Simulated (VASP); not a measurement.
# CdIn (P-6m2) in VASP: a series of runs

The runs below take CdIn through single point, with PBEsol.

Program: VASP 6.6.1. These are calculated values, not measurements. Logs are shortened: lines on timing, memory, paths and dates and some standing lists are left out, and cuts for length are marked.

## (1) The cell of the first run

The structure is hexagonal, space group P-6m2 (No. 187). The conventional cell has a = 3.249 Å, b = 3.249 Å, c = 4.870 Å, α = 90.00°, β = 90.00°, γ = 120.00°. Cd (site symmetry -6m2) has 6 In at 3.07 Å and 6 Cd at 3.25 Å within 4.0 Å. In (site symmetry -6m2) has 6 Cd at 3.07 Å and 6 In at 3.25 Å within 4.0 Å.

## (2) Single point, PBEsol (22.26 Å³/atom)

INCAR

```
ALGO     = Fast           # electronic algorithm
EDIFF    = 1E-7           # SCF threshold, eV
ENCUT    = 520            # plane-wave cutoff, eV
GGA      = PS             # functional
ISIF     = 2              # what is computed and relaxed
ISMEAR   = 0              # smearing method
LASPH    = True           # aspherical terms in the spheres
LCHARG   = False          # write CHGCAR
LREAL    = False          # projectors in reciprocal space
LWAVE    = False          # write WAVECAR
NBANDS   = 20             # bands
NELM     = 100            # most SCF steps
PREC     = Accurate       # precision mode
SIGMA    = 0.15           # smearing width, eV
```

KPOINTS

```
k-points
0
Gamma
  18 18 10
```

POSCAR

```
CdIn
1.0
    3.2487163580      0.0000000000      0.0000000000
   -1.6243581790      2.8134708957      0.0000000000
    0.0000000000      0.0000000000      4.8701506922
Cd In
1 1
Direct
    0.0000000000      0.0000000000      0.5000000000
    0.6666666667      0.3333333333      0.0000000000
```

Potentials or basis: VASP PAW PBE potentials, release 64 (Cd, In_d).

Launch:

```console
$ cat potpaw_PBE.64/Cd/POTCAR potpaw_PBE.64/In_d/POTCAR > POTCAR
$ mpirun -np 1 vasp_std > vasp.out
```

OUTCAR:

```text
EDIFF = 1E-7
   ENCUT = 520
   GGA = PS
   ISIF = 2
   ISMEAR = 0
   LASPH = True
   LREAL = False
   NELM = 100
   PREC = Accurate

 ion  position               nearest neighbor table
   1  0.000  0.000  0.500-   2 3.07   2 3.07   2 3.07   2 3.07   2 3.07   2 3.07
   2  0.667  0.333  0.000-   1 3.07   1 3.07   1 3.07   1 3.07   1 3.07   1 3.07

  LATTYP: Found a hexagonal cell.
 ALAT       =     3.2487163580
 C/A-ratio  =     1.4991000000

  Lattice vectors:

 A1 = (   3.2487163580,   0.0000000000,   0.0000000000)
 A2 = (  -1.6243581790,   2.8134708957,   0.0000000000)
 A3 = (   0.0000000000,   0.0000000000,   4.8701506922)

Analysis of symmetry for initial positions (statically):
=====================================================================
 Subroutine PRICEL returns:
 Original cell was already a primitive cell.

 Routine SETGRP: Setting up the symmetry group for a
 hexagonal supercell.

 Subroutine GETGRP returns: Found 12 space group operations
 (whereof 12 operations were pure point group operations)
 out of a pool of 24 trial point group operations.

The static configuration has the point symmetry D_3h.

Analysis of symmetry for dynamics (positions and initial velocities):
=====================================================================
 Subroutine PRICEL returns:
 Original cell was already a primitive cell.

 Routine SETGRP: Setting up the symmetry group for a
 hexagonal supercell.

 Subroutine GETGRP returns: Found 12 space group operations
 (whereof 12 operations were pure point group operations)
 out of a pool of 24 trial point group operations.

The dynamic configuration has the point symmetry D_3h.

 Subroutine INISYM returns: Found 12 space group operations
 (whereof 12 operations are pure point group operations),
 and found     1 'primitive' translations

----------------------------------------------------------------------------------------

                                     Primitive cell

  volume of cell :      44.5140

  direct lattice vectors                    reciprocal lattice vectors
     3.248716358  0.000000000  0.000000000     0.307813884  0.177716429  0.000000000
    -1.624358179  2.813470896  0.000000000     0.000000000  0.355432858  0.000000000
     0.000000000  0.000000000  4.870150692     0.000000000  0.000000000  0.205332455

  length of vectors
     3.248716358  3.248716358  4.870150692     0.355432858  0.355432858  0.205332455

  position of ions in fractional coordinates (direct lattice)
     0.000000000  0.000000000  0.500000000
     0.666666667  0.333333333  0.000000000

  ion indices of the primitive-cell ions
   primitive index   ion index
                 1           1
                 2           2

----------------------------------------------------------------------------------------

 KPOINTS: k-points

Automatic generation of k-mesh.
 Grid dimensions read from file:
 generate k-points for:   18   18   10

 Generating k-lattice:

  Cartesian coordinates                     Fractional coordinates (reciprocal lattice)
     0.017100771  0.009873135  0.000000000     0.055555556  0.000000000  0.000000000
     0.000000000  0.019746270  0.000000000     0.000000000  0.055555556  0.000000000
     0.000000000  0.000000000  0.020533246     0.000000000  0.000000000  0.100000000

  Length of vectors
     0.019746270  0.019746270  0.020533246

  Shift w.r.t. Gamma in fractional coordinates (k-lattice)
     0.000000000  0.000000000  0.000000000

 Subroutine IBZKPT returns following result:
 ===========================================

 Found    222 irreducible k-points:

 Following reciprocal coordinates:
            Coordinates               Weight
  0.000000  0.000000  0.000000      1.000000
  0.055556 -0.000000  0.000000      6.000000
  0.111111 -0.000000  0.000000      6.000000
  0.166667 -0.000000  0.000000      6.000000
  0.222222 -0.000000  0.000000      6.000000
  0.277778 -0.000000  0.000000      6.000000
[... 16 lines left out ...]
  0.333333  0.111111  0.000000     12.000000
  0.388889  0.111111  0.000000     12.000000
 [... further k-points ...]
   k-points           NKPTS =    222   k-points in BZ     NKDIM =    222   number of bands    NBANDS=     20
   number of dos      NEDOS =    301   number of ions     NIONS =      2
   total plane-waves  NPLWV =  20736
   dimension x,y,z NGX =    24 NGY =   24 NGZ =   36
   dimension x,y,z NGXF=    48 NGYF=   48 NGZF=   72
   ions per type =               1   1
   NGX,Y,Z   is equivalent  to a cutoff of  12.28, 12.28, 12.29 a.u.
   NGXF,Y,Z  is equivalent  to a cutoff of  24.56, 24.56, 24.58 a.u.
 SYSTEM =  unknown system
   PREC   = accura    normal or accurate (medium, high low for compatibility)
   ISTART =      0    job   : 0-new  1-cont  2-samecut
   ICHARG =      2    charge: 1-file 2-atom 10-const
   ISPIN  =      1    spin polarized calculation?
   LNONCOLLINEAR =      F non collinear calculations
   LSORBIT =      F    spin-orbit coupling
[... 37 lines left out ...]
  energy-cutoff  :      520.00
  volume of cell :       44.51
 maximum number of plane-waves:      1221
   NGX = 13   NGY = 13   NGZ = 19

 number of electron      25.0000011 magnetization

 Free energy of the ion-electron system (eV)
  ---------------------------------------------------
  ext. energy  EPLUGINS =         0.00000000
  ---------------------------------------------------
  free energy    TOTEN  =        -4.03235979 eV

  energy without entropy =       -4.02142473  energy(sigma->0) =       -4.02689226

 E-fermi :   6.0248     XC(G=0): -11.1273

 val. band max:        6.0221625069   @ k =   0.3333   0.2222   0.2000
 cond. band min:       6.0248651194   @ k =   0.2778   0.2778   0.3000
 fundamental gap:      0.0027026125
 Fermi energy:         6.0247744917

 k-point     1 :       0.0000    0.0000    0.0000
  band No.  band energies     occupation
      1      -8.7980      2.00000
      2      -8.7013      2.00000
      3      -8.7013      2.00000
      4      -8.4939      2.00000
      5      -8.4939      2.00000
      6      -4.0171      2.00000
[... 12 lines left out ...]
     19      18.4753      0.00000
     20      21.0866      0.00000

 k-point     2 :       0.0556   -0.0000    0.0000
  band No.  band energies     occupation
      1      -8.7908      2.00000
      2      -8.7043      2.00000
      3      -8.6906      2.00000
      4      -8.5015      2.00000
      5      -8.4957      2.00000
      6      -3.9650      2.00000
[... 12 lines left out ...]
     19      19.0472      0.00000
     20      20.6615      0.00000

 k-point     3 :       0.1111   -0.0000    0.0000
  band No.  band energies     occupation
      1      -8.7751      2.00000
      2      -8.7082      2.00000
      3      -8.6598      2.00000
      4      -8.5236      2.00000
      5      -8.5013      2.00000
      6      -3.8177      2.00000
[... 12 lines left out ...]
     19      19.3212      0.00000
     20      19.4019      0.00000

 k-point     4 :       0.1667   -0.0000    0.0000
  band No.  band energies     occupation
      1      -8.7734      2.00000
      2      -8.6929      2.00000
      3      -8.6121      2.00000
      4      -8.5571      2.00000
      5      -8.5097      2.00000
      6      -3.6093      2.00000
[... 12 lines left out ...]
     19      19.5118      0.00000
     20      19.8664      0.00000

 k-point     5 :       0.2222   -0.0000    0.0000
  band No.  band energies     occupation
      1      -8.7935      2.00000
      2      -8.6535      2.00000
      3      -8.5978      2.00000
      4      -8.5528      2.00000
      5      -8.5200      2.00000
      6      -3.4020      2.00000
[... 12 lines left out ...]
     19      19.0738      0.00000
     20      19.1251      0.00000
[... 353 lines left out ...]
      6      -3.2250      2.00000
[... 12 lines left out ...]
     19      16.9492      0.00000
     20      17.1000      0.00000

 k-point    22 :       0.2778    0.1111    0.0000
  band No.  band energies     occupation
      1      -8.8059      2.00000
      2      -8.6794      2.00000
      3      -8.5918      2.00000
      4      -8.5557      2.00000
      5      -8.4257      2.00000
      6      -3.2515      2.00000
[... 12 lines left out ...]
     19      16.5122      0.00000
     20      16.8396      0.00000

 k-point    23 :       0.3333    0.1111    0.0000
  band No.  band energies     occupation
      1      -8.8265      2.00000
      2      -8.7070      2.00000
      3      -8.5660      2.00000
      4      -8.5458      2.00000
      5      -8.3938      2.00000
      6      -3.2906      2.00000
[... 12 lines left out ...]
     19      16.2021      0.00000
     20      16.6456      0.00000

 k-point    24 :       0.3889    0.1111    0.0000
  band No.  band energies     occupation
      1      -8.8401      2.00000
      2      -8.7248      2.00000
      3      -8.5728      2.00000
      4      -8.5136      2.00000
      5      -8.3752      2.00000
      6      -3.3171      2.00000
[... 12 lines left out ...]
     19      16.0160      0.00000
     20      16.5277      0.00000

 [... further k-points ...]

------------------------ aborting loop because EDIFF is reached ----------------------------------------

  FORCE on cell =-STRESS in cart. coord.  units (eV):
  Direction    XX          YY          ZZ          XY          YZ          ZX
  --------------------------------------------------------------------------------------
  -------------------------------------------------------------------------------------
  Total        0.8299066      0.8299066      1.4815435      0.0000000      0.0000000      0.0000000
  in kB       29.8705486     29.8705486     53.3246923      0.0000000      0.0000000      0.0000000
  external PRESSURE =      37.6885965 kB  Pullay stress =       0.0000000 kB

 VOLUME and BASIS-vectors are now :
 -----------------------------------------------------------------------------
  energy-cutoff  :      520.00
  volume of cell :       44.51
      direct lattice vectors                 reciprocal lattice vectors
     3.248716358  0.000000000  0.000000000     0.307813884  0.177716429  0.000000000
    -1.624358179  2.813470896  0.000000000     0.000000000  0.355432858  0.000000000
     0.000000000  0.000000000  4.870150692     0.000000000  0.000000000  0.205332455

 POSITION                                       TOTAL-FORCE (eV/Angst)
 -----------------------------------------------------------------------------------
      0.00000      0.00000      2.43508         0.000000      0.000000      0.000000
      1.62436      0.93782      0.00000        -0.000000     -0.000000      0.000000
 -----------------------------------------------------------------------------------
    total drift:                                0.000000     -0.000000      0.000000

  FREE ENERGIE OF THE ION-ELECTRON SYSTEM (eV)
  ---------------------------------------------------
  free  energy   TOTEN  =        -4.0323597867 eV

  energy  without entropy=       -4.0214247323  energy(sigma->0) =       -4.02689226
```

It took 1.8 min on 1 thread of AMD EPYC 9R45 (Zen 5), shared host; peak memory 0.28 GiB.

What came out:

- Free energy: -4.0324 eV
- Pressure: 3.8 GPa
- Band gap on the k mesh: zero (an odd number of electrons rules out a gap without spin polarisation)

Stress tensor (GPa, compression positive):
```
2.99 0.00 0.00
0.00 2.99 0.00
0.00 0.00 5.33
```

Levels at points of the mesh, in eV from the Fermi level:
| k point | band 8 | band 9 | band 10 | band 11 | band 12 | band 13 | band 14 | band 15 | band 16 | band 17 |
| --- | --- | --- | --- | --- | --- | --- | --- | --- | --- | --- |
| (0.00, 0.00, 0.00) | -9.05 | -9.05 | -8.72 | -8.72 | -2.90 | -1.80 | 9.25 | 9.25 | 11.27 | 11.74 |
| (0.50, 0.00, 0.00) | -8.93 | -8.79 | -8.42 | -4.70 | -3.93 | 2.03 | 2.31 | 2.98 | 4.41 | 4.53 |
| (0.00, 0.00, 0.50) | -9.03 | -8.73 | -8.73 | -8.69 | -7.38 | 6.42 | 6.44 | 9.96 | 9.96 | 11.32 |
| (0.50, 0.00, 0.50) | -8.86 | -8.74 | -8.42 | -3.57 | -2.57 | -2.42 | -1.14 | 6.02 | 7.52 | 8.70 |

Caveat: the cell stands under pressure; the PAW data sets were made with another functional, which shifts forces and pressure a little; spin-orbit coupling is left out, which moves the levels of the heavy elements.

## (3) Single point, PBEsol (23.68 Å³/atom)

This run uses another cell than the first one, of 23.68 Å³/atom.

INCAR

```
PREC = Accurate
ENCUT = 520
EDIFF = 1E-6
ISMEAR = 0
SIGMA = 0.15
LREAL = F
LASPH = T
NELM = 60
ALGO = Fast
ISIF = 2
LWAVE = F
LCHARG = T
GGA = PS
LELF = T
LVHAR = T
NBANDS = 20
```

KPOINTS

```
regular mesh
0
Gamma
  18 18 10
```

POSCAR

```
CdIn
1.0
    3.4185527624      0.0000000000      0.0000000000
   -1.7092763812      2.9605535364      0.0000000000
    0.0000000000      0.0000000000      4.6789731659
Cd In
1 1
Direct
    0.0000000000      0.0000000000      0.5000000000
    0.6666666667      0.3333333333      0.0000000000
```

Potentials or basis: VASP PAW PBE potentials, release 64 (Cd, In_d).

Launch:

```console
$ cat potpaw_PBE.64/Cd/POTCAR potpaw_PBE.64/In_d/POTCAR > POTCAR
$ mpirun -np 1 vasp_std > vasp.out
```

Run time: 2.2 min. Hardware: 1 thread of AMD EPYC 9R45 (Zen 5), shared host; peak memory 0.3 GiB.

Results (log left out):

* Free energy: -4.0482 eV
* Pressure: 0.7 GPa
* Band gap on the k mesh: zero (an odd number of electrons rules out a gap without spin polarisation)

Stress tensor (GPa, compression positive):
```
0.28 0.00 0.00
0.00 0.28 0.00
0.00 0.00 1.42
```

Levels at points of the mesh, in eV from the Fermi level:
```csv
k point,band 8,band 9,band 10,band 11,band 12,band 13,band 14,band 15,band 16,band 17
"(0.00, 0.00, 0.00)",-8.89,-8.89,-8.67,-8.67,-2.06,-0.67,7.69,7.69,10.28,10.28
"(0.50, 0.00, 0.00)",-8.84,-8.71,-8.44,-4.90,-3.94,2.29,3.05,3.43,3.52,4.80
"(0.00, 0.00, 0.50)",-8.87,-8.68,-8.68,-8.04,-6.82,7.95,8.07,8.55,8.55,10.32
"(0.50, 0.00, 0.50)",-8.79,-8.65,-8.44,-3.56,-2.39,-2.36,-1.23,5.36,6.69,7.79
```

Caveat: the PAW data sets were made with another functional, which shifts forces and pressure a little; spin-orbit coupling is left out, which moves the levels of the heavy elements.

## (4) Single point, PBEsol (23.68 Å³/atom)

This run uses another cell than the first one, of 23.68 Å³/atom.

INCAR

```
SYSTEM = CdIn
PREC = Accurate
ENCUT = 520
EDIFF = 1E-7
ISMEAR = 0
SIGMA = 0.15
LREAL = .FALSE.
LASPH = .TRUE.
NELM = 100
ALGO = Fast
ISIF = 2
LWAVE = .FALSE.
LCHARG = .TRUE.
GGA = PS
LELF = .TRUE.
LVHAR = .TRUE.
NBANDS = 20
```

KPOINTS

```
Automatic mesh
0
G
  18 18 10
  0 0 0
```

POSCAR

```
CdIn
1.0
    3.0279755530      0.0000000000      0.0000000000
   -1.5139877765      2.6223037509      0.0000000000
    0.0000000000      0.0000000000      5.9639006491
Cd In
1 1
Direct
    0.0000000000      0.0000000000      0.5000000000
    0.6666666667      0.3333333333      0.0000000000
```

Launch:

```console
$ cat potpaw_PBE.64/Cd/POTCAR potpaw_PBE.64/In_d/POTCAR > POTCAR
$ mpirun -np 1 vasp_std > vasp.out
```

Run time: 2.3 min. Hardware: 1 thread of AMD EPYC 9R45 (Zen 5), shared host; peak memory 0.31 GiB.

The run converged. Its results:

| Quantity | Value |
| --- | --- |
| Free energy | -4.0296 eV |
| Pressure | 0.8 GPa |
| Band gap on the k mesh | zero (an odd number of electrons rules out a gap without spin polarisation) |

Stress tensor (GPa, compression positive):
```
 2.31  0.00  0.00
 0.00  2.31  0.00
 0.00  0.00 -2.31
```

Levels at points of the mesh, in eV from the Fermi level:
```
           k point  band 9  band 10  band 11  band 12  band 13  band 14  band 15  band 16  band 17  band 18
(0.00, 0.00, 0.00)   -9.01    -8.44    -8.44    -4.77    -3.69     7.79    11.70    12.60    12.60    12.90
(0.50, 0.00, 0.00)   -8.58    -8.07    -3.44    -3.19     0.46     1.41     1.85     3.83     6.85    10.86
(0.00, 0.00, 0.50)   -9.01    -8.44    -8.44    -7.29     1.54     1.80    12.83    12.83    12.88    14.35
(0.50, 0.00, 0.50)   -8.52    -8.07    -3.07    -2.61    -1.62    -0.37     5.76     6.39     7.44     9.31
```

Caveat: the PAW data sets were made with another functional, which shifts forces and pressure a little; spin-orbit coupling is left out, which moves the levels of the heavy elements.

## (5) Single point, PBEsol (23.68 Å³/atom)

This run uses another cell than the first one, of 23.68 Å³/atom.

INCAR

```
PREC     = Accurate       # precision mode
ENCUT    = 520            # plane-wave cutoff, eV
EDIFF    = 1E-7           # SCF threshold, eV
ISMEAR   = 0              # smearing method
SIGMA    = 0.15           # smearing width, eV
LREAL    = False          # projectors in reciprocal space
LASPH    = True           # aspherical terms in the spheres
NELM     = 60             # most SCF steps
ALGO     = Fast           # electronic algorithm
ISIF     = 2              # what is computed and relaxed
LWAVE    = False          # write WAVECAR
LCHARG   = False          # write CHGCAR
GGA      = PS             # functional
NBANDS   = 20             # bands
```

KPOINTS

```
regular mesh
0
Gamma
  18 18 10
```

POSCAR

```
CdIn
1.0
    3.1212196201      0.0000000000      0.0000000000
   -1.5606098100      2.7030554818      0.0000000000
    0.0000000000      0.0000000000      5.6128892428
Cd In
1 1
Direct
    0.0000000000      0.0000000000      0.5000000000
    0.6666666667      0.3333333333      0.0000000000
```

Launch:

```console
$ cat potpaw_PBE.64/Cd/POTCAR potpaw_PBE.64/In_d/POTCAR > POTCAR
$ mpirun -np 1 vasp_std > vasp.out
```

Run time: 2.4 min. Hardware: 1 thread of AMD EPYC 9R45 (Zen 5), shared host; peak memory 0.29 GiB.

Results (log left out):

- Free energy: -4.0781 eV
- Pressure: 0.2 GPa
- Band gap on the k mesh: zero (an odd number of electrons rules out a gap without spin polarisation)

Stress tensor (GPa, compression positive):
```
 0.77  0.00  0.00
 0.00  0.77  0.00
 0.00  0.00 -0.85
```

Levels at points of the mesh, in eV from the Fermi level:
| k point | band 8 | band 9 | band 10 | band 11 | band 12 | band 13 | band 14 | band 15 | band 16 | band 17 |
| --- | --- | --- | --- | --- | --- | --- | --- | --- | --- | --- |
| (0.00, 0.00, 0.00) | -8.92 | -8.92 | -8.46 | -8.46 | -3.89 | -3.42 | 10.03 | 11.28 | 11.28 | 12.38 |
| (0.50, 0.00, 0.00) | -8.60 | -8.58 | -8.14 | -3.81 | -3.31 | 0.96 | 1.69 | 1.80 | 3.93 | 5.99 |
| (0.00, 0.00, 0.50) | -8.91 | -8.77 | -8.46 | -8.46 | -7.20 | 2.91 | 3.06 | 11.62 | 11.62 | 12.37 |
| (0.50, 0.00, 0.50) | -8.59 | -8.52 | -8.14 | -3.16 | -2.62 | -1.80 | -0.69 | 6.64 | 6.84 | 7.21 |

Caveat: the PAW data sets were made with another functional, which shifts forces and pressure a little; spin-orbit coupling is left out, which moves the levels of the heavy elements.

## (6) The runs side by side

| cell | further INCAR settings | gap on the mesh (eV) | pressure (GPa) |
| --- | --- | --- | --- |
| a = 3.249, b = 3.249, c = 4.870 Å, angles 90.0, 90.0, 120.0°, 2 atoms | ALGO = Fast; EDIFF = 1e-07; NBANDS = 20 | none | 3.8 |
| a = 3.419, b = 3.419, c = 4.679 Å, angles 90.0, 90.0, 120.0°, 2 atoms | ALGO = Fast; EDIFF = 1e-06; NBANDS = 20 | none | 0.7 |
| a = 3.028, b = 3.028, c = 5.964 Å, angles 90.0, 90.0, 120.0°, 2 atoms | ALGO = Fast; EDIFF = 1e-07; NBANDS = 20 | none | 0.8 |
| a = 3.121, b = 3.121, c = 5.613 Å, angles 90.0, 90.0, 120.0°, 2 atoms | ALGO = Fast; EDIFF = 1e-07; NBANDS = 20 | none | 0.2 |

Alike in all rows: task single point; level PBEsol; potentials or basis VASP PAW PBE potentials, release 64 (Cd, In_d); no spin polarisation; k mesh 18 × 18 × 10; cutoff (eV) 520; smearing gaussian 0.15 eV.

Caveats: the PAW data sets were made with another functional, which shifts forces and pressure a little; spin-orbit coupling is left out, which moves the levels of the heavy elements; the cell stands under pressure (at least some runs).

Total energies depend on the potentials used, so only differences within one code and one set of settings carry meaning.
